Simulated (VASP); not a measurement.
# Zn3Ni (I4/mmm) in VASP: further runs

Runs on Zn3Ni. Level: PBEsol. Tasks: density of states, electric field gradients.

Program: VASP 6.6.1. These are calculated values, not measurements. Logs are shortened: lines on timing, memory, paths and dates and some standing lists are left out, and cuts for length are marked.

## (1) Starting point

It takes space group I4/mmm (No. 139, tetragonal). Conventional cell: a = 3.613 Å, b = 3.613 Å, c = 7.752 Å, α = 90.00°, β = 90.00°, γ = 90.00°. Zn (site symmetry -4m2) has 8 Zn at 2.55 to 2.65 Å and 4 Ni at 2.65 Å as nearest neighbours. Around Zn (site symmetry 4/mmm) lie 4 Ni at 2.55 Å and 8 Zn at 2.65 Å. Ni (site symmetry 4/mmm) is surrounded by 12 Zn at 2.55 to 2.65 Å.

The cell comes from a database or a generator and needn't be the stable form of this composition.

## (2) Density of states, PBEsol

File POSCAR:

```
Zn3Ni
1.0
   -1.8065598400      1.8065598400      3.8759997900
    1.8065598400     -1.8065598400      3.8759997900
    1.8065598400      1.8065598400     -3.8759997900
Zn Ni
3 1
Direct
    0.7500000000      0.2500000000      0.5000000000
    0.2500000000      0.7500000000      0.5000000000
    0.5000000000      0.5000000000      0.0000000000
    0.0000000000      0.0000000000      0.0000000000
```

File INCAR.step1:

```
ALGO = Normal ; EDIFF = 1E-7
ENCUT = 520 ; GGA = PS
ISIF = 2 ; ISMEAR = -1
LASPH = T ; LCHARG = T
LMAXMIX = 4 ; LREAL = F
LWAVE = F ; NBANDS = 31
NELM = 100 ; PREC = Accurate
SIGMA = 0.05
```

File KPOINTS.step1:

```
k-points
0
Gamma
  16 16 16
```

File INCAR.step2:

```
ALGO = Normal ; EDIFF = 1E-7
ENCUT = 520 ; GGA = PS
ICHARG = 11 ; ISIF = 2
ISMEAR = -5 ; LASPH = T
LCHARG = F ; LMAXMIX = 4
LORBIT = 10 ; LREAL = F
LWAVE = F ; NBANDS = 31
NEDOS = 1001 ; NELM = 100
PREC = Accurate ; SIGMA = 0.05
```

File KPOINTS.step2:

```
k-points
0
Gamma
  24 24 24
```

Potentials or basis: VASP PAW PBE potentials, release 64 (Zn, Ni).

On the command line:

```
$ cat potpaw_PBE.64/Zn/POTCAR potpaw_PBE.64/Ni/POTCAR > POTCAR
$ cp INCAR.step1 INCAR
$ cp KPOINTS.step1 KPOINTS
$ mpirun -np 1 vasp_std > vasp.out
$ cp INCAR.step2 INCAR
$ cp KPOINTS.step2 KPOINTS
$ mpirun -np 1 vasp_std > vasp.out
```

OUTCAR:

```text
EDIFF = 1E-7
   ENCUT = 520
   GGA = PS
   ICHARG = 11
   ISIF = 2
   ISMEAR = -5
   LASPH = T
   LORBIT = 10
   LREAL = F
   NELM = 100
   PREC = Accurate

 ion  position               nearest neighbor table
   1  0.750  0.250  0.500-   2 2.55   2 2.55   2 2.55   2 2.55   4 2.65   3 2.65   4 2.65   4 2.65
                             3 2.65   3 2.65   4 2.65   3 2.65
   2  0.250  0.750  0.500-   1 2.55   1 2.55   1 2.55   1 2.55   4 2.65   3 2.65   4 2.65   3 2.65
                             4 2.65   4 2.65   3 2.65   3 2.65
   3  0.500  0.500  0.000-   4 2.55   4 2.55   4 2.55   4 2.55   2 2.65   1 2.65   2 2.65   1 2.65
                             2 2.65   2 2.65   1 2.65   1 2.65
   4  0.000  0.000  0.000-   3 2.55   3 2.55   3 2.55   3 2.55   2 2.65   1 2.65   2 2.65   2 2.65
                             1 2.65   1 2.65   2 2.65   1 2.65

  LATTYP: Found a body centered tetragonal cell.
 ALAT       =     3.6131196800
 C/A-ratio  =     2.1455142001

  Lattice vectors:

 A1 = (  -1.8065598400,   1.8065598400,   3.8759997900)
 A2 = (   1.8065598400,  -1.8065598400,   3.8759997900)
 A3 = (   1.8065598400,   1.8065598400,  -3.8759997900)

Analysis of symmetry for initial positions (statically):
=====================================================================
 Subroutine PRICEL returns:
 Original cell was already a primitive cell.

 Routine SETGRP: Setting up the symmetry group for a
 body centered tetragonal supercell.

 Subroutine GETGRP returns: Found 16 space group operations
 (whereof 16 operations were pure point group operations)
 out of a pool of 16 trial point group operations.

The static configuration has the point symmetry D_4h.

Analysis of symmetry for dynamics (positions and initial velocities):
=====================================================================
 Subroutine PRICEL returns:
 Original cell was already a primitive cell.

 Routine SETGRP: Setting up the symmetry group for a
 body centered tetragonal supercell.

 Subroutine GETGRP returns: Found 16 space group operations
 (whereof 16 operations were pure point group operations)
 out of a pool of 16 trial point group operations.

The dynamic configuration has the point symmetry D_4h.

 Subroutine INISYM returns: Found 16 space group operations
 (whereof 16 operations are pure point group operations),
 and found     1 'primitive' translations

----------------------------------------------------------------------------------------

                                     Primitive cell

  volume of cell :      50.5998

  direct lattice vectors                    reciprocal lattice vectors
    -1.806559840  1.806559840  3.875999790     0.000000000  0.276769133  0.128998975
     1.806559840 -1.806559840  3.875999790     0.276769133  0.000000000  0.128998975
     1.806559840  1.806559840 -3.875999790     0.276769133  0.276769133  0.000000000

  length of vectors
     4.642272211  4.642272211  4.642272211     0.305355348  0.305355348  0.391410661

  position of ions in fractional coordinates (direct lattice)
     0.750000000  0.250000000  0.500000000
     0.250000000  0.750000000  0.500000000
     0.500000000  0.500000000  0.000000000
     0.000000000  0.000000000  0.000000000

  ion indices of the primitive-cell ions
   primitive index   ion index
                 1           1
                 2           2
                 3           3
                 4           4

----------------------------------------------------------------------------------------

 KPOINTS: k-points

Automatic generation of k-mesh.
 Grid dimensions read from file:
 generate k-points for:   24   24   24

 Generating k-lattice:

  Cartesian coordinates                     Fractional coordinates (reciprocal lattice)
     0.000000000  0.011532047  0.005374957     0.041666667  0.000000000 -0.000000000
     0.011532047  0.000000000  0.005374957     0.000000000  0.041666667 -0.000000000
     0.011532047  0.011532047  0.000000000     0.000000000  0.000000000  0.041666667

  Length of vectors
     0.012723139  0.012723139  0.016308778

  Shift w.r.t. Gamma in fractional coordinates (k-lattice)
     0.000000000  0.000000000  0.000000000

 TETIRR: Found  17515 inequivalent tetrahedra from    82944

 Subroutine IBZKPT returns following result:
 ===========================================

 Found   1063 irreducible k-points:

 Following reciprocal coordinates:
            Coordinates               Weight
  0.000000  0.000000  0.000000      1.000000
  0.041667  0.000000 -0.000000      8.000000
  0.083333  0.000000  0.000000      8.000000
  0.125000  0.000000  0.000000      8.000000
  0.166667  0.000000 -0.000000      8.000000
  0.208333 -0.000000  0.000000      8.000000
[... 16 lines left out ...]
  0.416667  0.041667 -0.000000     16.000000
  0.458333  0.041667 -0.000000     16.000000
 [... further k-points ...]
   k-points           NKPTS =   1063   k-points in BZ     NKDIM =   1063   number of bands    NBANDS=     31
   number of dos      NEDOS =   1001   number of ions     NIONS =      4
   total plane-waves  NPLWV =  46656
   dimension x,y,z NGX =    36 NGY =   36 NGZ =   36
   dimension x,y,z NGXF=    72 NGYF=   72 NGZF=   72
   ions per type =               3   1
   NGX,Y,Z   is equivalent  to a cutoff of  12.89, 12.89, 12.89 a.u.
   NGXF,Y,Z  is equivalent  to a cutoff of  25.78, 25.78, 25.78 a.u.
 SYSTEM =  unknown system
   PREC   = accura    normal or accurate (medium, high low for compatibility)
   ISTART =      0    job   : 0-new  1-cont  2-samecut
   ICHARG =     11    charge: 1-file 2-atom 10-const
   ISPIN  =      1    spin polarized calculation?
   LNONCOLLINEAR =      F non collinear calculations
   LSORBIT =      F    spin-orbit coupling
   LASPH  =      T    aspherical Exc in radial PAW
   ENCUT  =  520.0 eV  38.22 Ry    6.18 a.u.   8.63  8.63  8.63*2*pi/ulx,y,z
   NELM   =    100;   NELMIN=  2; NELMDL=  0     # of ELM steps
   EDIFF  = 0.1E-06   stopping-criterion for ELM
   LREAL  =      F    real-space projection
   EDIFFG = 0.1E-05   stopping-criterion for IOM
   NSW    =      0    number of steps for IOM
   IBRION =     -1    ionic relax: 0-MD 1-quasi-New 2-CG
   NFREE  =      0    steps in history (QN), initial steepest desc. (CG)
   ISIF   =      2    stress and relaxation
   ISYM   =      2    0-nonsym 1-usesym 2-fastsym
   POTIM  = 0.5000    time-step for ionic-motion
   TEBEG  =    0.0;   TEEND  =   0.0 temperature during run
   PSTRESS=    0.0 pullay stress
   NELECT =      46.0000    total number of electrons
   NUPDOWN=      -1.0000    fix difference up-down
   EMIN   =  10.00;   EMAX   =-10.00  energy-range for DOS
   EFERMI =   0.00;   METHOD = LEGACY
   ISMEAR =    -5;   SIGMA  =   0.05  broadening in eV -4-tet -1-fermi 0-gaus
   EFERMI_NEDOS =   21; number of points for ismear=-14 and -15
   IALGO  =     38    algorithm
   IMIX   =      4    mixing-type and parameters
     AMIX     =   0.40;   BMIX     =  1.00
     AMIX_MAG =   1.60;   BMIX_MAG =  1.00
  volume/ion in A,a.u.               =      12.65        85.37
  Fermi-wavevector in a.u.,A,eV,Ry     =   1.585908  2.996931 34.220065  2.515104
  Thomas-Fermi vector in A             =   2.685300
   LORBIT       =     10    0 simple, 1 ext, 2 COOP (PROOUT), +10 PAW based schemes
   GGA     = PS    functional components
   LHFCALC =     F    Hartree Fock is set to
   AEXX    =    0.0000 exact exchange contribution
   IVDW    =     0    specifies the selected vdW correction
   LEPSILON=     F    determine dielectric tensor
   LRPA    =     F    only Hartree local field effects (RPA)
 non-spin polarized calculation
 Fermi weights with tetrahedron method with Bloechl corrections
  energy-cutoff  :      520.00
  volume of cell :       50.60
 maximum number of plane-waves:      1380

 number of electron      45.9999984 magnetization

 Free energy of the ion-electron system (eV)
  ---------------------------------------------------
  ext. energy  EPLUGINS =         0.00000000
  ---------------------------------------------------
  free energy    TOTEN  =       -11.61971558 eV

  energy without entropy =      -11.61971558  energy(sigma->0) =      -11.61971558

 E-fermi :   4.7407     XC(G=0): -12.6679

 val. band max:        4.8200980050   @ k =   0.2083   0.2083   0.0000
 cond. band min:       4.6709185502   @ k =  -0.4583  -0.4583   0.3750
 fundamental gap:     -0.1491794547
 Fermi energy:         4.7407110402

 k-point     1 :       0.0000    0.0000    0.0000
  band No.  band energies     occupation
      1      -6.0199      2.00000
      2      -3.5468      2.00000
      3      -3.5329      2.00000
      4      -3.4774      2.00000
      5      -2.9775      2.00000
      6      -2.9775      2.00000
[... 23 lines left out ...]
     30      11.5780      0.00000
     31      12.0343      0.00000

 k-point     2 :       0.0417    0.0000   -0.0000
  band No.  band energies     occupation
      1      -5.9946      2.00000
      2      -3.5415      2.00000
      3      -3.5277      2.00000
      4      -3.4711      2.00000
      5      -2.9873      2.00000
      6      -2.9840      2.00000
[... 23 lines left out ...]
     30      11.7149      0.00000
     31      12.2440      0.00000

 k-point     3 :       0.0833    0.0000    0.0000
  band No.  band energies     occupation
      1      -5.9188      2.00000
      2      -3.5260      2.00000
      3      -3.5124      2.00000
      4      -3.4520      2.00000
      5      -3.0112      2.00000
      6      -3.0005      2.00000
[... 23 lines left out ...]
     30      11.8742      0.00000
     31      12.9477      0.00000

 k-point     4 :       0.1250    0.0000    0.0000
  band No.  band energies     occupation
      1      -5.7935      2.00000
      2      -3.5014      2.00000
      3      -3.4869      2.00000
      4      -3.4207      2.00000
      5      -3.0399      2.00000
      6      -3.0214      2.00000
[... 23 lines left out ...]
     30      12.4602      0.00000
     31      13.9360      0.00000

 k-point     5 :       0.1667    0.0000   -0.0000
  band No.  band energies     occupation
      1      -5.6197      2.00000
      2      -3.4694      2.00000
      3      -3.4517      2.00000
      4      -3.3778      2.00000
      5      -3.0671      2.00000
      6      -3.0429      2.00000
[... 23 lines left out ...]
     30      13.3683      0.00000
     31      14.6439      0.00000
[... 542 lines left out ...]
     30      13.7105      0.00000
     31      14.7749      0.00000

 k-point    22 :       0.3750    0.0417   -0.0000
  band No.  band energies     occupation
      1      -4.1105      2.00000
      2      -3.2929      2.00000
      3      -3.1769      2.00000
      4      -3.1019      2.00000
      5      -3.0744      2.00000
      6      -3.0590      2.00000
[... 23 lines left out ...]
     30      13.4448      0.00000
     31      15.2337      0.00000

 k-point    23 :       0.4167    0.0417   -0.0000
  band No.  band energies     occupation
      1      -3.8222      2.00000
      2      -3.2603      2.00000
      3      -3.1542      2.00000
      4      -3.0574      2.00000
      5      -3.0424      2.00000
      6      -3.0220      2.00000
[... 23 lines left out ...]
     30      13.8417      0.00000
     31      15.5045      0.00000

 k-point    24 :       0.4583    0.0417   -0.0000
  band No.  band energies     occupation
      1      -3.6293      2.00000
      2      -3.2227      2.00000
      3      -3.1567      2.00000
      4      -3.0336      2.00000
      5      -3.0101      2.00000
      6      -2.9862      2.00000
[... 23 lines left out ...]
     30      14.5945      0.00000
     31      14.6411      0.00000

 [... further k-points ...]
[... 5 lines left out ...]
  --------------------------------------------------------------------------------------
  -------------------------------------------------------------------------------------
  Total       -0.5495768     -0.5495768     -0.5811448      0.0000000      0.0000000      0.0000000
  in kB      -17.4016542    -17.4016542    -18.4012147      0.0000000      0.0000000      0.0000000
  external PRESSURE =     -17.7348410 kB  Pullay stress =       0.0000000 kB

 VOLUME and BASIS-vectors are now :
 -----------------------------------------------------------------------------
  energy-cutoff  :      520.00
  volume of cell :       50.60
      direct lattice vectors                 reciprocal lattice vectors
    -1.806559840  1.806559840  3.875999790     0.000000000  0.276769133  0.128998975
     1.806559840 -1.806559840  3.875999790     0.276769133  0.000000000  0.128998975
     1.806559840  1.806559840 -3.875999790     0.276769133  0.276769133  0.000000000

 POSITION                                       TOTAL-FORCE (eV/Angst)
 -----------------------------------------------------------------------------------
      0.00000      1.80656      1.93800         0.000000      0.000000      0.000000
      1.80656      0.00000      1.93800        -0.000000     -0.000000      0.000000
      0.00000      0.00000      3.87600        -0.000000      0.000000     -0.000000
      0.00000      0.00000      0.00000        -0.000000      0.000000     -0.000000
 -----------------------------------------------------------------------------------
    total drift:                               -0.000000      0.000000      0.000000

  FREE ENERGIE OF THE ION-ELECTRON SYSTEM (eV)
  ---------------------------------------------------
  free  energy   TOTEN  =       -11.6197155798 eV

  energy  without entropy=      -11.6197155798  energy(sigma->0) =      -11.61971558

 total charge

# of ion       s       p       d       tot
------------------------------------------
    1        0.601   0.557   9.735  10.893
    2        0.601   0.557   9.735  10.893
    3        0.604   0.533   9.744  10.882
    4        0.415   0.421   8.426   9.262
--------------------------------------------------
tot          2.222   2.069  37.639  41.930
```

It took 18 min on 1 thread of AMD EPYC 9R45 (Zen 5), shared host; peak memory 1.4 GiB.

Results:

* Valence electrons inside the program's atomic spheres: Zn 10.89, 10.88; Ni 9.26

Levels at points of the mesh, in eV from the Fermi level:
```tsv
k point	band 21	band 22	band 23	band 24	band 25	band 26
(0.00, 0.00, 0.00)	-1.24	-1.18	3.23	3.82	3.82	4.13
(0.50, 0.00, 0.00)	-1.50	-1.16	-0.90	0.77	5.25	5.30
(0.50, 0.50, 0.00)	-1.86	-1.84	-1.18	-0.61	1.19	1.63
(0.50, 0.50, 0.50)	-1.38	-1.25	0.14	0.14	4.79	5.07
```

States per cell in windows of 1 eV (zero at the Fermi level; states under -8 eV left out):
```tsv
from (eV)	total	Zn3_d	Ni4_d	Zn1_d	Zn2_d	Zn3_p	Zn1_p
-8.0	22.45	7.44	0.11	6.72	6.72	0.07	0.06
-7.0	7.18	2.33	0.02	2.18	2.18	0.02	0.03
-6.0	0.96	0.11	0.05	0.09	0.09	0.02	0.04
-5.0	0.88	0.05	0.10	0.05	0.05	0.04	0.05
-4.0	1.26	0.04	0.27	0.06	0.06	0.09	0.07
-3.0	2.43	0.06	1.27	0.05	0.05	0.14	0.08
-2.0	7.28	0.10	5.97	0.09	0.09	0.07	0.11
-1.0	1.88	0.05	0.98	0.03	0.03	0.06	0.09
0.0	0.93	0.02	0.31	0.02	0.02	0.07	0.07
1.0	1.14	0.03	0.30	0.03	0.03	0.08	0.07
2.0	1.21	0.04	0.21	0.04	0.04	0.08	0.08
3.0	1.15	0.04	0.14	0.04	0.04	0.08	0.08
4.0	1.13	0.04	0.11	0.05	0.05	0.09	0.08
5.0	1.38	0.06	0.11	0.06	0.06	0.10	0.09
6.0	1.45	0.06	0.09	0.07	0.07	0.11	0.10
7.0	1.40	0.06	0.09	0.06	0.06	0.11	0.11
```

Caveat: the PAW data sets were made with another functional, which shifts forces and pressure a little; tetrahedron occupations give inexact forces and stress in metals. Spin polarisation is off, so any magnetic state and its effect on volume and gap are missing.

(Continued in part 2 of 2.)
